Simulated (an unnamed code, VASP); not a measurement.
## Cross-check of CaF2 (Fluorite) between VASP and the unnamed code

One calculation is typed for both programs; each brings its own data sets and cutoff. How far apart do they land?

Program: the unnamed code. Level of theory: plane waves, with VASP 6.6.1 beside it; single point at PBE. Results are calculated unless marked as measured.

## (1) Set-up

The structure is cubic, space group Fm-3m (No. 225). Conventional cell: a = 5.462 Å, b = 5.462 Å, c = 5.462 Å, α = 90.00°, β = 90.00°, γ = 90.00°. Nearest to Ca lie 8 F at 2.37 Å. Nearest to F lie 4 Ca at 2.37 Å. Farther neighbours and most contacts between anions are not listed.

## (2) the unnamed code: single point, PBE

The unnamed code runs on its default PAW (the set named soft_2) files.

With cell and atoms fixed, the geometry can't cause a difference; cores, projectors, grids and the points listed under the comparison can.

input.yaml

```yaml
crystal:
  lattice:
    - [0.0, 2.731, 2.731]
    - [2.731, 0.0, 2.731]
    - [2.731, 2.731, 0.0]
  atoms:
    - { symbol: Ca, position: [0.0, 0.0, 0.0] }
    - { symbol: F, position: [0.75, 0.75, 0.75] }
    - { symbol: F, position: [0.25, 0.25, 0.25] }
hamiltonian:
  xc: pbe
  pseudopotentials: { kind: paw }
kpoints:
  mp_grid: { grid: [6, 6, 6] }
scf:
  occupations: { method: gaussian, width: 0.01 }
  n_extra_bands: 4
output:
  forces: true
  stress: true
  eigenvalues: true
```

On the command line:

```sh
$ dft run input.yaml --threads 2 --pin off --max-ram 4608MiB --backend cpu --events-out ev --progress --plain --runs-dir out
```

Numbers of over 12 decimals in the logs are rounded to 6 here.

The log of the run:

```text
scf.n_extra_bands = 4 over 12 filled bands (N_el = 24.0): the run solves 16 bands
Engine: dft, aarch64-unknown-linux-gnu
Pseudopotentials: kind: paw
Pseudopotential: Ca, paw, valence charge 10, recommended cutoff 420 eV (normal), Ca.paw
Pseudopotential: F, paw, valence charge 7, recommended cutoff 420 eV (normal), F.paw
Functional definition: PBE
  parameter kappa = 0.804
  parameter beta = 0.066725
  exchange = pbe_x(kappa = kappa, mu = beta*pi^2/3)
  correlation = pbe_c(beta = beta)
Crystal: 3 atoms, lattice volume = 40.738 Å³
Basis set: ecut = 420 eV, 821 PW (Γ), exchange–correlation on 54×54×54 points (8 copies of the dense FFT grid, shifted against one another)
Bands: 16, of which v1, the nominal top of the filled ones, is band 12 counted from 1 (11 counted from 0)
Symmetry: 48 space group operations
Space group: Fm-3m (ITA 225), of the structure as read, at distance tolerance 3.4e-5 Å
k-points: 16 of 216
Non-local potential: Ca, projectors of the file, l = 0: 3, l = 1: 2, l = 2: 2
Non-local potential: F, projectors of the file, l = 0: 2, l = 1: 2, l = 2: 1
PAW form: soft (Blöchl's): semilocal exchange-correlation on the pseudo side does not see the compensation charge
PAW one-centre angular grid: Ca, 110 points (default); XC on 64 Gauss nodes
PAW one-centre angular grid: F, 110 points (default); XC on 64 Gauss nodes
Initial density: superposition of atomic densities (neutral atoms: chi_scale 0, normalization atom), corrected by the library's trained network
Initial wavefunctions: pseudopotential atomic-orbital guess
Functional: x = pbe(κ = 0.804, μ = 0.219515), c = pbe(β = 0.066725)
SCF iter   1: F=—  HF=-3439.803537 eV  |F-HF|=—  |Δ(HF+E_count)|=         —  Δρ=1.01e-3  dr2=2.68e-4  ethr=1.77e-3  ⟨swp⟩=7.0  Hψ=1598  notcnv=0
preconditioner: auto → none  [insulator: Δε(μ)=7.307 eV  Ē_g=18.426 eV  σ=0.010 eV  W_gap=1.00  n_scr=14 (ndim 8)  ℏωp=27.3 eV  f_vac=0.118  D(μ)=0.00/eV (n_scr^D=0)  ε∞_Penn≈3.2]
SCF iter   2: F=—  HF=-3439.803788 eV  |F-HF|=—  |Δ(HF+E_count)|=   2.51e-4  Δρ=1.31e-3  dr2=5.01e-4  ethr=1.11e-6  ⟨swp⟩=2.1  Hψ=641  notcnv=0
SCF iter   3: F=—  HF=-3439.803690 eV  |F-HF|=—  |Δ(HF+E_count)|=   9.74e-5  Δρ=4.49e-4  dr2=6.48e-5  ethr=1.11e-6  ⟨swp⟩=2.0  Hψ=415  notcnv=0
SCF iter   4: F=—  HF=-3439.803459 eV  |F-HF|=—  |Δ(HF+E_count)|=   2.31e-4  Δρ=6.34e-5  dr2=8.60e-7  ethr=2.70e-7  ⟨swp⟩=2.5  Hψ=478  notcnv=0
SCF iter   5: F=—  HF=-3439.803463 eV  |F-HF|=—  |Δ(HF+E_count)|=   3.62e-6  Δρ=2.43e-5  dr2=1.59e-7  ethr=3.58e-9  ⟨swp⟩=2.0  Hψ=440  notcnv=0
SCF iter   6: F=-3439.803463 eV  HF=-3439.803463 eV  |F-HF|=2.46e-8  |Δ(HF+E_count)|=   2.59e-8  Δρ=9.78e-6  dr2=3.03e-8  ethr=4.17e-10  ⟨swp⟩=5.0  Hψ=1065  notcnv=0
SCF 1 converged in 6 iterations: F = -3439.803463 eV  dr2 = 3.03e-8
  greatest PAW one-centre occupation: 0.995 electrons in one spin orbital (limit 2), on the Ca atom at site 0 (counted from 0), in its partial waves of l = 0
SCF converged after 6 iterations
Free energy (F): -3439.803463 eV
Harris-Foulkes:  -3439.803463 eV  (|F-HF|=2.46e-8)
Internal energy: -3439.803463 eV  (E = F + TS)
E sigma→0 (E₀):  -3439.803463 eV
Fermi energy:    6.976768 eV
--- Per-component energies (eV) ---
  E_band       = -186.474568
  E_kinetic    = 694.018988
  E_local      = -1788.713294  (includes V_loc(G=0)·N_el)
  E_nonlocal   = 210.141708
  E_hartree    = 636.790261
  E_xc         = -299.059677
  E_vxc        = -378.627485  (∫ρ·V_xc dr)
  E_paw        = -1259.595194  (= ΣΔE_a)
  E_vpaw       = -196.873508  (= ΣTr[D̂ρ^β])
  E_aug_tail   = 0.004108  (compensation charges beyond the density's cutoff)
  E_ewald      = -1633.390363
  E_smearing   = -0.000000  (= −TS)
  E_closure    = -0.000000  (closes the sum)
  Σ components = -3439.803463   (vs F -3439.803463, Δ=0.00e0)
--- Forces (eV/Å), atoms counted from 1 ---
  atom   1  Ca    -0.00000000     0.00000000     0.00000000
  atom   2  F     -0.00000000     0.00000000     0.00000000
  atom   3  F      0.00000000     0.00000000     0.00000000
  max |Σ_I F_I| component: 2.31e-18 eV/Å
--- Stress (GPa, compression-positive) ---
        2.205071       0.000000       0.000000
       -0.000000       2.205071       0.000000
        0.000000       0.000000       2.205071
  P = ⅓ Tr σ = 2.2051 GPa (22.051 kbar)
--- Band table (eV; the first three rows and the last of 16) ---
  k-point 0: bands = [... 8 lower, 1.2227, 3.0717, 3.0717, 3.0717, 10.6272, 12.4975, 12.4975, 14.5515]
  k-point 1: bands = [... 8 lower, 1.4385, 2.7732, 2.9486, 2.9486, 11.2999, 12.5527, 12.5527, 14.3143]
  k-point 2: bands = [... 8 lower, 1.8553, 2.2842, 2.6730, 2.6730, 12.5037, 12.6604, 12.6604, 14.1251]
  k-point 15: bands = [... 8 lower, 1.9751, 2.6159, 3.0224, 3.2647, 11.6802, 13.0260, 13.1745, 13.5997]
```

Wall time 1.1 s (2 threads of Arm Neoverse N1, shared host); peak memory 0.27 GiB.

The run ends at a pressure of 2.21 GPa.

## (3) VASP: single point, PBE

The same cell, functional, mesh and smearing now go to VASP, with its own data sets and cutoff.

Lines of VASP's logs that name or quote its potential files are left out.

INCAR

```
SYSTEM = CaF2
PREC = Accurate
ENCUT = 520
EDIFF = 1E-07
NELM = 100
ISMEAR = 0
SIGMA = 0.01
LREAL = .FALSE.
ALGO = Normal
GGA = PE
NBANDS = 18
LORBIT = 11
LWAVE = .FALSE.
LCHARG = .FALSE.
KPAR = 2
```

POSCAR

```
CaF2
1.0
    0.0000000000      2.7310000000      2.7310000000
    2.7310000000      0.0000000000      2.7310000000
    2.7310000000      2.7310000000      0.0000000000
Ca F
1 2
Direct
    0.0000000000      0.0000000000      0.0000000000
    0.7500000000      0.7500000000      0.7500000000
    0.2500000000      0.2500000000      0.2500000000
```

KPOINTS

```
Automatic mesh
0
Gamma
6 6 6
0 0 0
```

Potentials, in the order of the species: Ca_sv and F (PBE family, release 64).

On the command line:

```sh
$ mpirun -np 2 vasp_std
```

The log of the run:

```text
[banner, memory and clock lines left out]
running    2 mpi-ranks, on    1 nodes
 distrk:  each k-point on    1 cores,    2 groups
 distr:  one band on    1 cores,    1 groups

 POSCAR found type information on POSCAR CaF
 POSCAR found :  2 types and       3 ions
 LDA part: xc-table for (Slater+PW92), standard interpolation
 POSCAR, INCAR and KPOINTS ok, starting setup
 FFT: planning ... GRIDC
 FFT: planning ... GRID_SOFT
 FFT: planning ... GRID
 WAVECAR not read
 entering main loop
       N       E                     dE             d eps       ncg     rms          rms(c)
DAV:   1     0.221803229434E+03    0.22180E+03   -0.13833E+04   576   0.136E+03
DAV:   2    -0.764673669467E+01   -0.22945E+03   -0.22563E+03   742   0.361E+02
DAV:   3    -0.182629292744E+02   -0.10616E+02   -0.10596E+02   626   0.832E+01
DAV:   4    -0.186289433098E+02   -0.36601E+00   -0.36576E+00   912   0.125E+01
DAV:   5    -0.186328457942E+02   -0.39025E-02   -0.39024E-02   648   0.139E+00    0.802E+00
DAV:   6    -0.173035242404E+02    0.13293E+01   -0.60593E+00   608   0.170E+01    0.305E+00
DAV:   7    -0.173055666507E+02   -0.20424E-02   -0.14981E-01   696   0.358E+00    0.170E+00
DAV:   8    -0.173245987905E+02   -0.19032E-01   -0.39238E-02   672   0.215E+00    0.185E-01
DAV:   9    -0.173280181265E+02   -0.34193E-02   -0.77628E-03   706   0.640E-01    0.136E-01
DAV:  10    -0.173287440520E+02   -0.72593E-03   -0.14715E-03   660   0.303E-01    0.171E-02
DAV:  11    -0.173287671703E+02   -0.23118E-04   -0.62067E-05   716   0.660E-02    0.118E-02
DAV:  12    -0.173287719623E+02   -0.47920E-05   -0.16178E-05   746   0.385E-02    0.382E-03
DAV:  13    -0.173287717805E+02    0.18178E-06   -0.40250E-06   702   0.174E-02    0.453E-03
DAV:  14    -0.173287716001E+02    0.18038E-06   -0.19226E-06   592   0.964E-03    0.419E-04
DAV:  15    -0.173287716220E+02   -0.21883E-07   -0.22849E-08   482   0.165E-03
   1 F= -.17328772E+02 E0= -.17328772E+02  d E =-.244234E-17
```

OUTCAR, selected parts (step 3):

```text
ion  position               nearest neighbor table
   1  0.000  0.000  0.000-   2 2.37   2 2.37   2 2.37   2 2.37   3 2.37   3 2.37   3 2.37   3 2.37

  LATTYP: Found a face centered cubic cell.
 ALAT       =     5.4620000000

 Subroutine GETGRP returns: Found 48 space group operations
 (whereof 48 operations were pure point group operations)

The static configuration has the point symmetry O_h .

 Found     16 irreducible k-points:

   k-points           NKPTS =     16   k-points in BZ     NKDIM =     16   number of bands    NBANDS=     18

   dimension x,y,z NGX =    30 NGY =   30 NGZ =   30
   dimension x,y,z NGXF=    60 NGYF=   60 NGZF=   60

   ENCUT  =  520.0 eV  38.22 Ry    6.18 a.u.   7.18  7.18  7.18*2*pi/ulx,y,z

   NELECT =      24.0000    total number of electrons

 k-points in reciprocal lattice and weights: Automatic mesh
   0.00000000  0.00000000  0.00000000       0.005
   0.16666667  0.00000000  0.00000000       0.037
   0.33333333  0.00000000  0.00000000       0.037
   0.50000000  0.00000000  0.00000000       0.019
   0.16666667  0.16666667  0.00000000       0.028
   0.33333333  0.16666667  0.00000000       0.111
   0.50000000  0.16666667  0.00000000       0.111
  -0.33333333  0.16666667  0.00000000       0.111
  -0.16666667  0.16666667  0.00000000       0.056
[...]
-0.33333333  0.33333333  0.16666667       0.111
  -0.33333333  0.50000000  0.16666667       0.056

 average (electrostatic) potential at core
       1 -45.8274       2 -76.8392       3 -76.8392

 E-fermi :  -0.9119

 k-point     1 :       0.0000    0.0000    0.0000
  band No.  band energies     occupation
    ...
      8      -3.0773      2.00000
      9      -3.0773      2.00000
     10      -1.2239      2.00000
     11      -1.2239      2.00000
     12      -1.2239      2.00000
     13       6.3101      0.00000
     14       8.1962      0.00000
     15       8.1962      0.00000
     16      10.2585      0.00000
     17      10.2585      0.00000
    ...

 k-point     2 :       0.1667    0.0000    0.0000
  band No.  band energies     occupation
    ...
      8      -2.9555      2.00000
      9      -2.8605      2.00000
     10      -1.5231      2.00000
     11      -1.3468      2.00000
     12      -1.3468      2.00000
     13       6.9841      0.00000
     14       8.2518      0.00000
     15       8.2518      0.00000
     16      10.0200      0.00000
     17      10.1904      0.00000
    ...

 k-point     3 :       0.3333    0.0000    0.0000
  band No.  band energies     occupation
    ...
      8      -2.6713      2.00000
      9      -2.4411      2.00000
     10      -2.0142      2.00000
     11      -1.6220      2.00000
     12      -1.6220      2.00000
     13       8.1937      0.00000
     14       8.3602      0.00000
     15       8.3602      0.00000
     16       9.8267      0.00000
     17      10.0545      0.00000
    ...

  Total        0.6279211      0.6279211      0.6279211      0.0000000      0.0000000     -0.0000000
  in kB       24.6956554     24.6956554     24.6956554      0.0000000      0.0000000     -0.0000000
  external PRESSURE =      24.6956554 kB  Pullay stress =       0.0000000 kB

  energy-cutoff  :      520.00
  volume of cell :       40.74
      direct lattice vectors                 reciprocal lattice vectors
     0.000000000  2.731000000  2.731000000    -0.183083120  0.183083120  0.183083120
     2.731000000  0.000000000  2.731000000     0.183083120 -0.183083120  0.183083120
     2.731000000  2.731000000  0.000000000     0.183083120  0.183083120 -0.183083120

 POSITION                                       TOTAL-FORCE (eV/Angst)
 -----------------------------------------------------------------------------------
      0.00000      0.00000      0.00000         0.000000      0.000000      0.000000
      4.09650      4.09650      4.09650         0.000000      0.000000      0.000000
      1.36550      1.36550      1.36550        -0.000000     -0.000000     -0.000000
 -----------------------------------------------------------------------------------
    total drift:                                0.000000     -0.000000      0.000000

  FREE ENERGIE OF THE ION-ELECTRON SYSTEM (eV)
  ---------------------------------------------------
  free  energy   TOTEN  =       -17.3287716220 eV

  energy  without entropy=      -17.3287716220  energy(sigma->0) =      -17.32877162

 total charge
# of ion       s       p       d       tot
------------------------------------------
    1        2.021   5.870   0.216   8.107
    2        1.734   4.391   0.000   6.124
    3        1.734   4.391   0.000   6.124
--------------------------------------------------
tot          5.488  14.652   0.216  20.356

[... 3 further parts left out ...]
```

The run ends at a pressure of 2.47 GPa.

## (4) Differences

Known differences besides the potentials themselves: the cutoff is 420 eV in the unnamed code and 520 eV in VASP; VASP leaves aspherical gradient terms in its spheres out (LASPH is not set), the unnamed code keeps them. Total energies have different zeros and are not compared.

The two programs side by side:

| quantity | unnamed code | VASP | difference |
| --- | --- | --- | --- |
| pressure (GPa) | 2.21 | 2.47 | -0.26 |
| pressure without the unnamed code's Pulay correction (GPa) | 1.64 | 2.47 | -0.83 |
| gap on the k mesh (eV) | 7.301 | 7.278 | +0.023 |

A gap on the mesh is an upper bound, since the band edges may lie between its points. The unnamed code's pressure holds a Pulay correction of 0.57 GPa; VASP's holds none.

## (5) What came out

```json
{
  "difference in gap on the k mesh (single point, PBE)": "0.023 eV"
}
```

The difference in gap on the k mesh is 0.023 eV (single point, PBE), within the 0.08 eV picked in this series as the mark of a large difference. How closely two codes agree says nothing of how well the functional describes the real material.

[Lines on the potential files, build, host, timing and source positions are cut from VASP's logs without a mark.]

[Logs are printed without paths, hosts, clocks, repeated set-up lines and the standing remarks that a program may print on its own settings, such as how far it seeks lower states.]

[Hosts, paths, dates, database ids (printed as entryN), source tags and the programs' standing remarks are cut or masked in the printed files.]
